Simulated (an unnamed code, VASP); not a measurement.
# Cross-check of ZrSn2 (Fddd) between VASP and the unnamed code, part 2 of 2

Aim: how closely do two programs agree when they are given the same cell, functional and k mesh? The cell is taken from a series of runs on this material, whose earlier steps may have relaxed, scaled, displaced or heated it; both programs get it as it stands.

VASP 6.6.1 and the unnamed code.

So far: Set-up; the unnamed code: relaxation of cell and atoms, PBEsol.

**3. VASP: relaxation of cell and atoms, PBEsol**

Level of this step: PBEsol; plane waves and PAW (Zr_sv, Sn_d) (VASP).

The same cell, functional, mesh and smearing now go to VASP, with its own data sets.

Lines of VASP's logs that name or quote its potential files are left out.

File INCAR:

```
SYSTEM = ZrSn2
PREC = Accurate
ENCUT = 500
EDIFF = 1E-07
NELM = 120
ISMEAR = -1
SIGMA = 0.05
LREAL = .FALSE.
ALGO = Normal
GGA = PS
NBANDS = 49
LASPH = .TRUE.
LORBIT = 11
LWAVE = .FALSE.
LCHARG = .FALSE.
ISIF = 3
IBRION = 2
NSW = 80
EDIFFG = -0.005
GGA_COMPAT = .FALSE.
NELMIN = 4
KPAR = 2
```

File POSCAR:

```
ZrSn2
1.0
    0.0000000000      4.8309060000      4.9711100000
    2.8524470000      0.0000000000      4.9711100000
    2.8524470000      4.8309060000      0.0000000000
Zr Sn
2 4
Direct
    0.5000000000      0.5000000000      0.5000000000
    0.7500000000      0.7500000000      0.7500000000
    0.0807549350      0.4192450650      0.0807549350
    0.8307549350      0.1692450650      0.8307549350
    0.4192450650      0.0807549350      0.4192450650
    0.1692450650      0.8307549350      0.1692450650
```

File KPOINTS:

```
Automatic mesh
0
Gamma
9 9 9
0 0 0
```

PAW data sets: Zr_sv and Sn_d (PBE family, release 64).

The run is started by

```console
$ mpirun -np 2 vasp_std
```

Numbers of over 12 decimals in the logs are rounded to 6 here.

The program printed:

```text
[banner, memory and clock lines left out]
running    2 mpi-ranks, on    1 nodes
 distrk:  each k-point on    1 cores,    2 groups
 distr:  one band on    1 cores,    1 groups

 POSCAR found type information on POSCAR ZrSn
 POSCAR found :  2 types and       6 ions
|                                                                             |
|               ----> ADVICE to this user running VASP <----                  |
|                                                                             |
|     You enforced a specific xc type in the INCAR file but a different       |
|     [... a line on the potential file left out ...]
|     I HOPE YOU KNOW WHAT YOU ARE DOING!                                     |
|                                                                             |

 LDA part: xc-table for (Slater+PW92), standard interpolation
 POSCAR, INCAR and KPOINTS ok, starting setup
 FFT: planning ... GRIDC
 FFT: planning ... GRID_SOFT
 FFT: planning ... GRID
 WAVECAR not read
 entering main loop
       N       E                     dE             d eps       ncg     rms          rms(c)
DAV:   1     0.104806027378E+04    0.10481E+04   -0.37170E+04 12893   0.244E+03
DAV:   2     0.136352879235E+03   -0.91171E+03   -0.88415E+03 12266   0.692E+02
DAV:   3    -0.232382028931E+02   -0.15959E+03   -0.15370E+03 13390   0.243E+02
DAV:   4    -0.387072167236E+02   -0.15469E+02   -0.15204E+02 18227   0.631E+01
DAV:   5    -0.397495969868E+02   -0.10424E+01   -0.10385E+01 18642   0.145E+01    0.161E+01
DAV:   6    -0.384198486273E+02    0.13297E+01   -0.45460E+00 17177   0.894E+00    0.553E+00
DAV:   7    -0.382951581252E+02    0.12469E+00   -0.61552E-01 16706   0.468E+00    0.256E+00
DAV:   8    -0.382707079115E+02    0.24450E-01   -0.10077E-01 17075   0.195E+00    0.415E-01
DAV:   9    -0.382700796085E+02    0.62830E-03   -0.17285E-02 16603   0.110E+00    0.213E-01
DAV:  10    -0.382698766293E+02    0.20298E-03   -0.17407E-03 18804   0.250E-01    0.429E-02
DAV:  11    -0.382698670713E+02    0.95580E-05   -0.11489E-04 17180   0.791E-02    0.165E-02
DAV:  12    -0.382698649991E+02    0.20721E-05   -0.15797E-05 16732   0.235E-02    0.757E-03
DAV:  13    -0.382698652988E+02   -0.29961E-06   -0.22344E-06 15796   0.109E-02    0.224E-03
DAV:  14    -0.382698649771E+02    0.32161E-06   -0.22826E-07 11492   0.253E-03    0.649E-04
DAV:  15    -0.382698649013E+02    0.75839E-07   -0.31719E-08  8804   0.105E-03
   1 F= -.38269865E+02 E0= -.38260420E+02  d E =-.382699E+02
[... from here on, the cycles between the ionic steps are left out ...]
   2 F= -.38277128E+02 E0= -.38268180E+02  d E =-.726310E-02
   3 F= -.38303895E+02 E0= -.38294711E+02  d E =-.340306E-01
   4 F= -.38306082E+02 E0= -.38296711E+02  d E =-.218618E-02
   5 F= -.38306095E+02 E0= -.38296739E+02  d E =-.219974E-02
   6 F= -.38306095E+02 E0= -.38296735E+02  d E =-.219925E-02
   7 F= -.38306173E+02 E0= -.38296768E+02  d E =-.786815E-04
   8 F= -.38306176E+02 E0= -.38296765E+02  d E =-.808375E-04
   9 F= -.38306176E+02 E0= -.38296754E+02  d E =-.814363E-04
  10 F= -.38306177E+02 E0= -.38296758E+02  d E =-.817674E-04
  11 F= -.38306190E+02 E0= -.38296763E+02  d E =-.138869E-04
 trial-energy change:   -0.000014  1 .order   -0.000014   -0.000018   -0.000010
 step:   2.3214(harm=  2.3214)  dis= 0.00114  next Energy=   -38.306198 (dE=-0.216E-04)
 bond charge predicted
       N       E                     dE             d eps       ncg     rms          rms(c)
DAV:   1    -0.383061780045E+02    0.12356E-04   -0.92422E-03 14912   0.420E-01    0.282E-02
DAV:   2    -0.383062028122E+02   -0.24808E-04   -0.34638E-04 18481   0.116E-01    0.140E-02
DAV:   3    -0.383061988743E+02    0.39378E-05   -0.86006E-06 16074   0.239E-02    0.778E-03
DAV:   4    -0.383061981705E+02    0.70383E-06   -0.28614E-06 18200   0.139E-02    0.296E-03
DAV:   5    -0.383061984905E+02   -0.32003E-06   -0.41762E-07 13203   0.441E-03    0.126E-03
DAV:   6    -0.383061986647E+02   -0.17415E-06   -0.40773E-08  7235   0.136E-03    0.358E-04
DAV:   7    -0.383061987209E+02   -0.56210E-07   -0.19467E-08  6774   0.999E-04
  12 F= -.38306199E+02 E0= -.38296759E+02  d E =-.222082E-04
 curvature:  -1.30 expect dE=-0.118E-04 dE for cont linesearch -0.487E-07
 trial: gam= 0.42842 g(F)=  0.493E-06 g(S)=  0.858E-05 ort = 0.885E-06 (trialstep = 0.122E+01)
 search vector abs. value=  0.137E-04
 reached required accuracy - stopping structural energy minimisation
```

Hardware: 2 MPI ranks of AMD EPYC 7R43 (Zen 3), shared host.

From OUTCAR (step 3):

```text
ion  position               nearest neighbor table
   1  0.500  0.500  0.500-   3 2.97   5 2.97   3 2.97   5 2.97   4 3.20   6 3.20   6 3.29   6 3.29
                             4 3.29   4 3.29   2 3.75   2 3.75   2 3.75   2 3.75
   2  0.750  0.750  0.750-   4 2.97   6 2.97   4 2.97   6 2.97   5 3.20   3 3.20   5 3.29   5 3.29
                             3 3.29   3 3.29   1 3.75   1 3.75   1 3.75   1 3.75
   3  0.081  0.419  0.081-   1 2.97   1 2.97   6 2.99   6 2.99   2 3.20   5 3.25   5 3.25   5 3.27
                             2 3.29   2 3.29   4 3.75   4 3.75   4 3.75   4 3.75
   4  0.831  0.169  0.831-   2 2.97   2 2.97   5 2.99   5 2.99   1 3.20   6 3.25   6 3.25   6 3.27
                             1 3.29   1 3.29   3 3.75   3 3.75   3 3.75   3 3.75
   5  0.419  0.081  0.419-   1 2.97   1 2.97   4 2.99   4 2.99   2 3.20   3 3.25   3 3.25   3 3.27
                             2 3.29   2 3.29   6 3.75   6 3.75   6 3.75   6 3.75
   6  0.169  0.831  0.169-   2 2.97   2 2.97   3 2.99   3 2.99   1 3.20   4 3.25   4 3.25   4 3.27
                             1 3.29   1 3.29   5 3.75   5 3.75   5 3.75   5 3.75

  LATTYP: Found a face centered orthorhombic cell.
 ALAT       =     5.7048940000
 B/A-ratio  =     1.6936006173
 C/A-ratio  =     1.7427528014

 Subroutine GETGRP returns: Found  8 space group operations
 (whereof  4 operations were pure point group operations)

The static configuration has the point symmetry D_2 .
 The point group associated with its full space group is D_2h.

 Found    125 irreducible k-points:

   k-points           NKPTS =    125   k-points in BZ     NKDIM =    125   number of bands    NBANDS=     49

   dimension x,y,z NGX =    54 NGY =   42 NGZ =   42
   dimension x,y,z NGXF=   108 NGYF=   84 NGZF=   84

   ENCUT  =  500.0 eV  36.75 Ry    6.06 a.u.  12.64 10.45 10.23*2*pi/ulx,y,z

   NELECT =      80.0000    total number of electrons

 k-points in reciprocal lattice and weights: Automatic mesh
   0.00000000  0.00000000  0.00000000       0.001
   0.11111111  0.00000000  0.00000000       0.011
   0.22222222  0.00000000  0.00000000       0.011
   0.33333333  0.00000000  0.00000000       0.011
   0.44444444  0.00000000  0.00000000       0.011
   0.11111111  0.11111111  0.00000000       0.003
   0.22222222  0.11111111 -0.00000000       0.011
   0.33333333  0.11111111  0.00000000       0.011
   0.44444444  0.11111111  0.00000000       0.011
[...]
0.00000000  0.44444444  0.44444444       0.003
  -0.11111111  0.44444444  0.44444444       0.005

 average (electrostatic) potential at core
       1 -73.5086       2 -73.5086       3 -96.4910       4 -96.4910       5 -96.4910
       6 -96.4910

 E-fermi :   9.9693

 k-point     1 :       0.0000    0.0000    0.0000
  band No.  band energies     occupation
    ...
     37       8.0794      2.00000
     38       8.5103      2.00000
     39       8.6144      2.00000
     40       8.8337      2.00000
     41       8.9968      2.00000
     42      11.9296      0.00000
     43      12.4337      0.00000
     44      12.6858      0.00000
     45      13.2674      0.00000
     46      13.4126      0.00000
    ...

 k-point     2 :       0.1111    0.0000    0.0000
  band No.  band energies     occupation
    ...
     37       7.8399      2.00000
     38       8.4150      2.00000
     39       8.8177      2.00000
     40       8.9294      2.00000
     41       9.0164      2.00000
     42      11.7731      0.00000
     43      12.3628      0.00000
     44      12.7347      0.00000
     45      13.1192      0.00000
     46      13.2307      0.00000
    ...

 k-point     3 :       0.2222    0.0000    0.0000
  band No.  band energies     occupation
    ...
     37       8.1279      2.00000
     38       8.6360      2.00000
     39       8.8676      2.00000
     40       8.9464      2.00000
     41       9.5020      1.99983
     42      11.3364      0.00000
     43      12.1561      0.00000
     44      12.4295      0.00000
     45      12.7506      0.00000
     46      12.9342      0.00000
    ...

  Total        0.0103296     -0.0086577      0.0297507      0.0000000      0.0000000      0.0000000
  in kB        0.1244932     -0.1043424      0.3585567      0.0000000      0.0000000      0.0000000
  external PRESSURE =       0.1262358 kB  Pullay stress =       0.0000000 kB

  energy-cutoff  :      500.00
  volume of cell :      132.94
      direct lattice vectors                 reciprocal lattice vectors
     0.000000000  4.767532368  4.953833358    -0.177657939  0.104876058  0.100931938
     2.814397170  0.000000000  4.953833358     0.177657939 -0.104876058  0.100931938
     2.814397170  4.767532368  0.000000000     0.177657939  0.104876058 -0.100931938

 POSITION                                       TOTAL-FORCE (eV/Angst)
 -----------------------------------------------------------------------------------
      2.81440      4.76753      4.95383         0.000000     -0.000000      0.000000
      4.22160      7.15130      7.43075         0.000000     -0.000000      0.000000
      1.40720      0.77047      2.47692         0.000000      0.001598     -0.000000
      2.81440      7.92177      4.95383        -0.000000      0.001598     -0.000000
      1.40720      3.99706      2.47692         0.000000     -0.001598     -0.000000
      2.81440      1.61330      4.95383        -0.000000     -0.001598     -0.000000
 -----------------------------------------------------------------------------------
    total drift:                                0.000000      0.000000      0.000000

  FREE ENERGIE OF THE ION-ELECTRON SYSTEM (eV)
  ---------------------------------------------------
  free  energy   TOTEN  =       -38.3061987209 eV

  energy  without entropy=      -38.2873191183  energy(sigma->0) =      -38.29675892

 reached required accuracy - stopping structural energy minimisation

 total charge
# of ion       s       p       d       tot
------------------------------------------
    1        2.139   5.959   1.700   9.798
    2        2.139   5.959   1.700   9.798
    3        1.165   1.216  10.010  12.391
    4        1.165   1.216  10.010  12.391
    5        1.165   1.216  10.010  12.391
    6        1.165   1.216  10.010  12.391
--------------------------------------------------
tot          8.937  16.783  43.440  69.160

[... 3 further parts left out ...]
```

CONTCAR:

```
ZrSn2
   1.00000000000000
     0.0000000000000000    4.7675323683893716    4.9538333583059355
     2.8143971703017425    0.0000000000000000    4.9538333583059355
     2.8143971703017425    4.7675323683893716    0.0000000000000000
  Zr              Sn
     2     4
Direct
     0.5000000000000000    0.5000000000000000    0.5000000000000000
     0.7500000000000000    0.7500000000000000    0.7500000000000000
     0.0808038993095575    0.4191961006904426    0.0808038993095575
     0.8308038993095574    0.1691961006904425    0.8308038993095574
     0.4191961006904426    0.0808038993095575    0.4191961006904426
     0.1691961006904425    0.8308038993095574    0.1691961006904425
```

The run keeps the 8 symmetry operations of its start, so it cannot find a distortion of lower symmetry.

**4. Side by side**

Known differences besides the potentials themselves: VASP's second relaxation, with the basis of the relaxed cell, did not converge, so the first is compared; the cutoff is 420 eV in the unnamed code and 500 eV in VASP; the unnamed code makes its cores anew for this functional, VASP keeps those of its PBE data sets; the unnamed code adds a Pulay correction to the stress that steers its cell, VASP none. Total energies have different zeros and are not compared.

The two programs side by side:

```
                                         quantity  unnamed   VASP  difference
                                      volume (Å³)  132.93  132.94     +0.00 %
edge a after relaxation, in the typed setting (Å)   6.875   6.875     +0.00 %
edge b after relaxation, in the typed setting (Å)   5.698   5.697     +0.00 %
edge c after relaxation, in the typed setting (Å)   5.536   5.536     +0.00 %
```

**5. Summary of results**

| Property | Result |
| --- | --- |
| difference in edge c after relaxation, in the typed setting (relaxation of cell and atoms, PBEsol) | -0.0036 % |

In words: The difference in edge c after relaxation, in the typed setting is -0.0036 % (relaxation of cell and atoms, PBEsol), within the 1.2 % picked in this series as the mark of a large difference, as far as the stopping tolerances let one tell. VASP runs on this material, other cells and data sets included, that failed, so that no pair exists: relaxation of cell and atoms, PBEsol (timeout). How closely two codes agree says nothing of how well the functional describes the real material.

[Lines on the potential files, build, host, timing and source positions are cut from VASP's logs without a mark.]

[Logs are printed without paths, hosts, clocks, repeated set-up lines and the standing remarks that a program may print on its own settings, such as how far it seeks lower states.]

[Hosts, paths, dates, database ids (printed as entryN), source tags and the programs' standing remarks are cut or masked in the printed files.]

[VASP runs that did not converge can be left out without a line of their own.]
